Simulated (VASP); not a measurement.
# Ca (Fm-3m) in VASP: a series of runs

One crystal, Ca, is run at these levels: BLYP+D3(BJ); tasks: single point, relaxation of cell and atoms.

All numbers are computed with VASP 6.6.1; they aren't measurements. Logs are shortened: lines on timing, memory, paths and dates and some standing lists are left out, and cuts for length are marked.

**1. The crystal as given**

Symmetry: Fm-3m, No. 225, cubic system. The conventional cell has a = 5.297 Å, b = 5.297 Å, c = 5.297 Å, α = 90.00°, β = 90.00°, γ = 90.00°. Around Ca (site symmetry m-3m) lie 12 Ca at 3.75 Å.

**2. Single point, BLYP+D3(BJ)**

INCAR reads:

```
SYSTEM = Ca
AGGAC = 1.0 ; AGGAX = 1.0
ALDAC = 0.0 ; ALDAX = 1.0
ALGO = Normal ; EDIFF = 1E-7
ENCUT = 520 ; GGA = B5
ISIF = 2 ; ISMEAR = 0
IVDW = 12 ; LASPH = .TRUE.
LCHARG = .FALSE. ; LREAL = .FALSE.
LWAVE = .FALSE. ; NBANDS = 11
NELM = 80 ; PREC = Accurate
SIGMA = 0.1 ; VDW_A1 = 0.4298
VDW_A2 = 4.2359 ; VDW_S6 = 1.0
VDW_S8 = 2.6996
```

KPOINTS reads:

```
k-points
0
G
  12 12 12
  0 0 0
```

POSCAR reads:

```
Ca
1.0
    0.0000000000      2.6487302183      2.6487302183
    2.6487302183      0.0000000000      2.6487302183
    2.6487302183      2.6487302183      0.0000000000
Ca
1
Direct
    0.0000000000      0.0000000000      0.0000000000
```

Potentials or basis: VASP PAW PBE potentials, release 64 (Ca_sv).

The run is started by

```bash
$ cat potpaw_PBE.64/Ca_sv/POTCAR > POTCAR
$ mpirun -np 1 vasp_std > vasp.out
```

OUTCAR:

```text
SYSTEM = Ca
   EDIFF = 1E-7
   ENCUT = 520
   GGA = B5
   ISIF = 2
   ISMEAR = 0
   IVDW = 12
   LASPH = .TRUE.
   LREAL = .FALSE.
   NELM = 80
   PREC = Accurate
 IVDW          = 12

 ion  position               nearest neighbor table
   1  0.000  0.000  0.000-

  LATTYP: Found a face centered cubic cell.
 ALAT       =     5.2974604366

  Lattice vectors:

 A1 = (   0.0000000000,   2.6487302183,   2.6487302183)
 A2 = (   2.6487302183,   0.0000000000,   2.6487302183)
 A3 = (   2.6487302183,   2.6487302183,   0.0000000000)

Analysis of symmetry for initial positions (statically):
=====================================================================
 Subroutine PRICEL returns:
 Original cell was already a primitive cell.

 Routine SETGRP: Setting up the symmetry group for a
 face centered cubic supercell.

 Subroutine GETGRP returns: Found 48 space group operations
 (whereof 48 operations were pure point group operations)
 out of a pool of 48 trial point group operations.

The static configuration has the point symmetry O_h .

Analysis of symmetry for dynamics (positions and initial velocities):
=====================================================================
 Subroutine PRICEL returns:
 Original cell was already a primitive cell.

 Routine SETGRP: Setting up the symmetry group for a
 face centered cubic supercell.

 Subroutine GETGRP returns: Found 48 space group operations
 (whereof 48 operations were pure point group operations)
 out of a pool of 48 trial point group operations.

The dynamic configuration has the point symmetry O_h .

 Subroutine INISYM returns: Found 48 space group operations
 (whereof 48 operations are pure point group operations),
 and found     1 'primitive' translations

----------------------------------------------------------------------------------------

                                     Primitive cell

  volume of cell :      37.1658

  direct lattice vectors                    reciprocal lattice vectors
     0.000000000  2.648730218  2.648730218    -0.188769697  0.188769697  0.188769697
     2.648730218  0.000000000  2.648730218     0.188769697 -0.188769697  0.188769697
     2.648730218  2.648730218  0.000000000     0.188769697  0.188769697 -0.188769697

  length of vectors
     3.745870198  3.745870198  3.745870198     0.326958706  0.326958706  0.326958706

  position of ions in fractional coordinates (direct lattice)
     0.000000000  0.000000000  0.000000000

  ion indices of the primitive-cell ions
   primitive index   ion index
                 1           1

----------------------------------------------------------------------------------------

 KPOINTS: k-points

Automatic generation of k-mesh.
 Grid dimensions read from file:
 generate k-points for:   12   12   12

 Generating k-lattice:

  Cartesian coordinates                     Fractional coordinates (reciprocal lattice)
    -0.015730808  0.015730808  0.015730808     0.083333333  0.000000000  0.000000000
     0.015730808 -0.015730808  0.015730808     0.000000000  0.083333333  0.000000000
     0.015730808  0.015730808 -0.015730808     0.000000000  0.000000000  0.083333333

  Length of vectors
     0.027246559  0.027246559  0.027246559

  Shift w.r.t. Gamma in fractional coordinates (k-lattice)
     0.000000000  0.000000000  0.000000000

 Subroutine IBZKPT returns following result:
 ===========================================

 Found     72 irreducible k-points:

 Following reciprocal coordinates:
            Coordinates               Weight
  0.000000  0.000000  0.000000      1.000000
  0.083333  0.000000  0.000000      8.000000
  0.166667  0.000000  0.000000      8.000000
  0.250000  0.000000  0.000000      8.000000
  0.333333  0.000000  0.000000      8.000000
  0.416667  0.000000  0.000000      8.000000
[... 16 lines left out ...]
  0.500000  0.166667  0.000000     24.000000
 -0.416667  0.166667  0.000000     24.000000
 [... further k-points ...]
   k-points           NKPTS =     72   k-points in BZ     NKDIM =     72   number of bands    NBANDS=     11
   number of dos      NEDOS =    301   number of ions     NIONS =      1
   total plane-waves  NPLWV =  21952
   dimension x,y,z NGX =    28 NGY =   28 NGZ =   28
   dimension x,y,z NGXF=    56 NGYF=   56 NGZF=   56
   ions per type =               1
   NGX,Y,Z   is equivalent  to a cutoff of  12.43, 12.43, 12.43 a.u.
   NGXF,Y,Z  is equivalent  to a cutoff of  24.85, 24.85, 24.85 a.u.
 SYSTEM =  Ca
   PREC   = accura    normal or accurate (medium, high low for compatibility)
   ISTART =      0    job   : 0-new  1-cont  2-samecut
   ICHARG =      2    charge: 1-file 2-atom 10-const
   ISPIN  =      1    spin polarized calculation?
   LNONCOLLINEAR =      F non collinear calculations
   LSORBIT =      F    spin-orbit coupling
   LASPH  =      T    aspherical Exc in radial PAW
   ENCUT  =  520.0 eV  38.22 Ry    6.18 a.u.   6.96  6.96  6.96*2*pi/ulx,y,z
   NELM   =     80;   NELMIN=  2; NELMDL= -5     # of ELM steps
   EDIFF  = 0.1E-06   stopping-criterion for ELM
   LREAL  =      F    real-space projection
   EDIFFG = 0.1E-05   stopping-criterion for IOM
   NSW    =      0    number of steps for IOM
   IBRION =     -1    ionic relax: 0-MD 1-quasi-New 2-CG
   NFREE  =      0    steps in history (QN), initial steepest desc. (CG)
   ISIF   =      2    stress and relaxation
   ISYM   =      2    0-nonsym 1-usesym 2-fastsym
   POTIM  = 0.5000    time-step for ionic-motion
   TEBEG  =    0.0;   TEEND  =   0.0 temperature during run
   PSTRESS=    0.0 pullay stress
   NELECT =      10.0000    total number of electrons
   NUPDOWN=      -1.0000    fix difference up-down
   EMIN   =  10.00;   EMAX   =-10.00  energy-range for DOS
   EFERMI =   0.00;   METHOD = LEGACY
   ISMEAR =     0;   SIGMA  =   0.10  broadening in eV -4-tet -1-fermi 0-gaus
   EFERMI_NEDOS =   21; number of points for ismear=-14 and -15
   IALGO  =     38    algorithm
   IMIX   =      4    mixing-type and parameters
     AMIX     =   0.40;   BMIX     =  1.00
     AMIX_MAG =   1.60;   BMIX_MAG =  1.00
  volume/ion in A,a.u.               =      37.17       250.81
  Fermi-wavevector in a.u.,A,eV,Ry     =   1.056883  1.997220 15.197744  1.117003
  Thomas-Fermi vector in A             =   2.192136
   LORBIT       =      0    0 simple, 1 ext, 2 COOP (PROOUT), +10 PAW based schemes
   GGA     = B5    functional components
   LHFCALC =     F    Hartree Fock is set to
   AEXX    =    0.0000 exact exchange contribution
   IVDW    =    12    specifies the selected vdW correction
   LEPSILON=     F    determine dielectric tensor
   LRPA    =     F    only Hartree local field effects (RPA)
 non-spin polarized calculation
 Gauss-broadening in eV      SIGMA  =   0.10
  energy-cutoff  :      520.00
  volume of cell :       37.17
 maximum number of plane-waves:      1018
   NGX = 13   NGY = 13   NGZ = 13

 number of electron      10.0000002 magnetization

 Free energy of the ion-electron system (eV)
  ---------------------------------------------------
  ext. energy  EPLUGINS =         0.00000000
  ---------------------------------------------------
  free energy    TOTEN  =        -1.20210798 eV

  energy without entropy =       -1.19527788  energy(sigma->0) =       -1.19869293

 E-fermi :   2.9407     XC(G=0):  -7.7045

 val. band max:        2.9365095200   @ k =  -0.3333   0.3333   0.1667
 cond. band min:       2.9539889730   @ k =  -0.4167   0.1667   0.0833
 fundamental gap:      0.0174794530
 Fermi energy:         2.9407049842

 k-point     1 :       0.0000    0.0000    0.0000
  band No.  band energies     occupation
      1     -38.8111      2.00000
      2     -19.8253      2.00000
      3     -19.8253      2.00000
      4     -19.8253      2.00000
      5      -1.2539      2.00000
      6       5.2471      0.00000
      7       5.2471      0.00000
      8       5.2471      0.00000
      9       6.4222      0.00000
     10       6.4222      0.00000
     11      12.8203      0.00000

 k-point     2 :       0.0833    0.0000    0.0000
  band No.  band energies     occupation
      1     -38.8095      2.00000
      2     -19.8403      2.00000
      3     -19.8273      2.00000
      4     -19.8273      2.00000
      5      -1.1210      2.00000
      6       5.1149      0.00000
      7       5.2981      0.00000
      8       5.2981      0.00000
      9       6.3784      0.00000
     10       6.3784      0.00000
     11      12.9901      0.00000

 k-point     3 :       0.1667    0.0000    0.0000
  band No.  band energies     occupation
      1     -38.8049      2.00000
      2     -19.8810      2.00000
      3     -19.8327      2.00000
      4     -19.8327      2.00000
      5      -0.7338      2.00000
      6       4.7736      0.00000
      7       5.3967      0.00000
      8       5.3967      0.00000
      9       6.3229      0.00000
     10       6.3229      0.00000
     11      12.5026      0.00000

 k-point     4 :       0.2500    0.0000    0.0000
  band No.  band energies     occupation
      1     -38.7986      2.00000
      2     -19.9361      2.00000
      3     -19.8401      2.00000
      4     -19.8400      2.00000
      5      -0.1272      2.00000
      6       4.3265      0.00000
      7       5.3931      0.00000
      8       5.3931      0.00000
      9       6.4425      0.00000
     10       6.4425      0.00000
     11      11.1128      0.00000
[... 239 lines left out ...]
 k-point    22 :       0.4167    0.1667    0.0000
  band No.  band energies     occupation
      1     -38.7873      2.00000
      2     -19.9983      2.00000
      3     -19.8753      2.00000
      4     -19.8670      2.00000
      5       1.2803      2.00000
      6       3.6246      0.00000
      7       4.7501      0.00000
      8       5.5693      0.00000
      9       6.8075      0.00000
     10       7.1724      0.00000
     11       9.5108      0.00000

 k-point    23 :       0.5000    0.1667    0.0000
  band No.  band energies     occupation
      1     -38.7841      2.00000
      2     -20.0216      2.00000
      3     -19.8869      2.00000
      4     -19.8671      2.00000
      5       2.0442      2.00000
      6       3.1494      0.00317
      7       4.6586      0.00000
      8       5.4648      0.00000
      9       7.2388      0.00000
     10       7.2951      0.00000
     11       8.6384      0.00000

 k-point    24 :      -0.4167    0.1667    0.0000
  band No.  band energies     occupation
      1     -38.7837      2.00000
      2     -20.0234      2.00000
      3     -19.8941      2.00000
      4     -19.8627      2.00000
      5       2.2435      2.00000
      6       3.0344      0.18506
      7       4.6223      0.00000
      8       5.4230      0.00000
      9       7.0323      0.00000
     10       7.5405      0.00000
     11       8.5820      0.00000

 [... further k-points ...]

------------------------ aborting loop because EDIFF is reached ----------------------------------------

 Edisp (eV)   -0.63445

 E8    (eV) :    -0.4972

  FORCE on cell =-STRESS in cart. coord.  units (eV):
  Direction    XX          YY          ZZ          XY          YZ          ZX
  --------------------------------------------------------------------------------------
  -------------------------------------------------------------------------------------
  Total       0.00607     0.00607     0.00607     0.00000    -0.00000    -0.00000
  in kB       0.26169     0.26169     0.26169     0.00000    -0.00000    -0.00000
  external pressure =        0.26 kB  Pullay stress =        0.00 kB

 VOLUME and BASIS-vectors are now :
 -----------------------------------------------------------------------------
  energy-cutoff  :      520.00
  volume of cell :       37.17
      direct lattice vectors                 reciprocal lattice vectors
     0.000000000  2.648730218  2.648730218    -0.188769697  0.188769697  0.188769697
     2.648730218  0.000000000  2.648730218     0.188769697 -0.188769697  0.188769697
     2.648730218  2.648730218  0.000000000     0.188769697  0.188769697 -0.188769697

 POSITION                                       TOTAL-FORCE (eV/Angst)
 -----------------------------------------------------------------------------------
      0.00000      0.00000      0.00000         0.000000      0.000000     -0.000000
 -----------------------------------------------------------------------------------
    total drift:                               -0.000000     -0.000000     -0.000000

  FREE ENERGIE OF THE ION-ELECTRON SYSTEM (eV)
  ---------------------------------------------------
  free  energy   TOTEN  =        -1.8365605314 eV

  energy  without entropy=       -1.8297304400  energy(sigma->0) =       -1.83314549
```

Wall time 25 s (1 thread of Intel Xeon Platinum 8375C at 2.90GHz (Ice Lake), shared host); peak memory 0.18 GiB.

What came out:

```yaml
Free_energy: -1.8366 eV
Pressure: 0.0 GPa
Band_gap_on_the_k_mesh: none (metal or under the smearing width)
Dispersion_energy_per_atom: -0.634 eV
```

Levels at points of the mesh, in eV from the Fermi level:
| k point | band 3 | band 4 | band 5 | band 6 | band 7 | band 8 |
| --- | --- | --- | --- | --- | --- | --- |
| (0.00, 0.00, 0.00) | -22.77 | -22.77 | -4.19 | 2.31 | 2.31 | 2.31 |
| (0.50, 0.00, 0.00) | -22.80 | -22.80 | -1.06 | 0.05 | 2.17 | 2.17 |
| (0.50, 0.50, 0.00) | -22.84 | -22.84 | -0.67 | 0.40 | 1.35 | 4.25 |

Caveat: the PAW data sets were made with another functional, which shifts forces and pressure a little; pairwise dispersion overbinds metals, which lowers pressure and volume.

**3. Relaxation of cell and atoms, BLYP+D3(BJ)**

This run uses another cell than the first one, of 43.63 Å³/atom, 1.174 times its volume.

INCAR reads:

```
SYSTEM = Ca
PREC = Accurate
ENCUT = 600
EDIFF = 1E-7
ISMEAR = 0
SIGMA = 0.1
LREAL = .False.
LASPH = .True.
NELM = 60
ALGO = Fast
ISIF = 3
LWAVE = .False.
LCHARG = .False.
GGA = B5
ALDAX = 1.0
AGGAX = 1.0
AGGAC = 1.0
ALDAC = 0.0
IVDW = 12
VDW_S6 = 1.0
VDW_S8 = 2.6996
VDW_A1 = 0.4298
VDW_A2 = 4.2359
IBRION = 2
NSW = 80
EDIFFG = -0.005
```

KPOINTS reads:

```
regular mesh
0
Gamma
  12 12 12
  0 0 0
```

POSCAR reads:

```
Ca
1.0
    0.0000000000      2.7942000000      2.7942000000
    2.7942000000      0.0000000000      2.7942000000
    2.7942000000      2.7942000000      0.0000000000
Ca
1
Direct
    0.0000000000      0.0000000000      0.0000000000
```

Potentials or basis: VASP PAW PBE potentials, release 64 (Ca_sv).

The run is started by

```bash
$ cat potpaw_PBE.64/Ca_sv/POTCAR > POTCAR
$ mpirun -np 1 vasp_std > vasp.out
```

OUTCAR:

```text
SYSTEM = Ca
   PREC = Accurate
   ENCUT = 600
   EDIFF = 1E-7
   ISMEAR = 0
   LREAL = .False.
   LASPH = .True.
   NELM = 60
   ISIF = 3
   GGA = B5
   IVDW = 12
   IBRION = 2
   NSW = 80
   EDIFFG = -0.005
 IVDW          = 12

 ion  position               nearest neighbor table
   1  0.000  0.000  0.000-

  LATTYP: Found a face centered cubic cell.
 ALAT       =     5.5884000000

  Lattice vectors:

 A1 = (   0.0000000000,   2.7942000000,   2.7942000000)
 A2 = (   2.7942000000,   0.0000000000,   2.7942000000)
 A3 = (   2.7942000000,   2.7942000000,   0.0000000000)

Analysis of symmetry for initial positions (statically):
=====================================================================
 Subroutine PRICEL returns:
 Original cell was already a primitive cell.

[... 290 lines left out ...]
  ---------------------------------------------------
  ext. energy  EPLUGINS =         0.00000000
  ---------------------------------------------------
  free energy    TOTEN  =        -1.20326858 eV

  energy without entropy =       -1.19639482  energy(sigma->0) =       -1.19983170

 E-fermi :   2.9337     XC(G=0):  -7.6994

 val. band max:        2.9297952515   @ k =  -0.3333   0.3333   0.1667
 cond. band min:       2.9459588451   @ k =  -0.4167   0.1667   0.0833
 fundamental gap:      0.0161635936
 Fermi energy:         2.9337395486

 k-point     1 :       0.0000    0.0000    0.0000
  band No.  band energies     occupation
      1     -38.8216      2.00000
      2     -19.8363      2.00000
      3     -19.8363      2.00000
      4     -19.8363      2.00000
      5      -1.2584      2.00000
      6       5.2379      0.00000
      7       5.2379      0.00000
      8       5.2379      0.00000
      9       6.4108      0.00000
[... 265 lines left out ...]
 k-point    24 :      -0.4167    0.1667    0.0000
  band No.  band energies     occupation
      1     -38.7944      2.00000
      2     -20.0334      2.00000
      3     -19.9047      2.00000
      4     -19.8735      2.00000
      5       2.2364      2.00000
      6       3.0267      0.18883
      7       4.6141      0.00000
      8       5.4136      0.00000
      9       7.0230      0.00000

 [... further k-points ...]

------------------------ aborting loop because EDIFF is reached ----------------------------------------

 Edisp (eV)   -0.63351

 E8    (eV) :    -0.4964
[... 24 lines left out ...]
  FREE ENERGIE OF THE ION-ELECTRON SYSTEM (eV)
  ---------------------------------------------------
  free  energy   TOTEN  =        -1.8367800312 eV

  energy  without entropy=       -1.8299062678  energy(sigma->0) =       -1.83334315

 reached required accuracy - stopping structural energy minimisation
```

OSZICAR:

```text
N       E                     dE             d eps       ncg     rms          rms(c)
DAV:   1     0.695866519781E+02    0.69587E+02   -0.54729E+03  1296   0.112E+03
DAV:   2     0.207240930295E+00   -0.69379E+02   -0.69126E+02  1337   0.239E+02
DAV:   3    -0.118012015748E+01   -0.13874E+01   -0.13773E+01  1936   0.354E+01
[... 70 lines left out ...]
RMM:   8    -0.120326692461E+01    0.10535E-05   -0.39887E-05  1539   0.561E-02    0.787E-03
RMM:   9    -0.120326889917E+01   -0.19746E-05   -0.15133E-05  1662   0.256E-02    0.172E-02
RMM:  10    -0.120326806837E+01    0.83080E-06   -0.30370E-06  1518   0.168E-02    0.811E-03
RMM:  11    -0.120326827154E+01   -0.20316E-06   -0.20946E-06  1526   0.170E-02    0.964E-04
RMM:  12    -0.120326850002E+01   -0.22848E-06   -0.12429E-06  1358   0.740E-03    0.231E-04
RMM:  13    -0.120326858346E+01   -0.83445E-07   -0.36948E-07  1204   0.404E-03
   4 F= -.18367800E+01 E0= -.18333431E+01  d E =-.497517E-01
```

CONTCAR:

```text
Ca
   1.00000000000000
     0.0000000000000000    2.6501034911682968    2.6501034911682968
     2.6501034911682968    0.0000000000000000    2.6501034911682968
     2.6501034911682968    2.6501034911682968   -0.0000000000000000
  Ca
     1
Direct
     1.0000000000000000    1.0000000000000000    0.0000000000000000

  0.00000000E+00  0.00000000E+00  0.00000000E+00
```

It took 2.9 min on 1 thread of Intel Xeon Platinum 8375C at 2.90GHz (Ice Lake), shared host; peak memory 0.21 GiB.

What came out:

```yaml
Free_energy: -1.8368 eV
Relaxed_volume: 37.22 Å³/atom
Relaxed_cell: a = 3.748 Å, b = 3.748 Å, c = 3.748 Å, α = 60.00°, β = 60.00°, γ = 60.00°
Space_group_after_relaxing_to_0.05_Å: Fm-3m (No. 225)
Energy_gained_by_relaxing: 49.8 meV/atom
Ionic_steps: 4
Pressure_after_relaxing: 0.0 GPa
Band_gap_on_the_k_mesh: none (metal or under the smearing width)
Dispersion_energy_per_atom: -0.634 eV
```

The path:
```csv
step,energy change (eV),largest force (eV/Å),pressure (GPa),volume (Å³)
1,0.0000,0.0000,-2.25,43.63
2,-0.0403,0.0000,-1.12,39.87
3,-0.0497,0.0000,-0.10,37.44
4,-0.0498,0.0000,0.01,37.22
```

Final structure:
```
CELL_PARAMETERS angstrom
0.00000 2.65010 2.65010
2.65010 0.00000 2.65010
2.65010 2.65010 0.00000
ATOMIC_POSITIONS crystal
Ca 0.00000 0.00000 0.00000
```

Levels at points of the mesh, in eV from the Fermi level:
```tsv
k point	band 2	band 3	band 4	band 5	band 6	band 7	band 8	band 9
(0.00, 0.00, 0.00)	-22.77	-22.77	-22.77	-4.19	2.30	2.30	2.30	3.48
(0.50, 0.00, 0.00)	-22.99	-22.80	-22.80	-1.05	0.05	2.16	2.16	4.26
(0.50, 0.50, 0.00)	-22.97	-22.85	-22.85	-0.67	0.40	1.34	4.25	4.48
```

Caveat: the PAW data sets were made with another functional, which shifts forces and pressure a little; pairwise dispersion overbinds metals, which lowers pressure and volume.
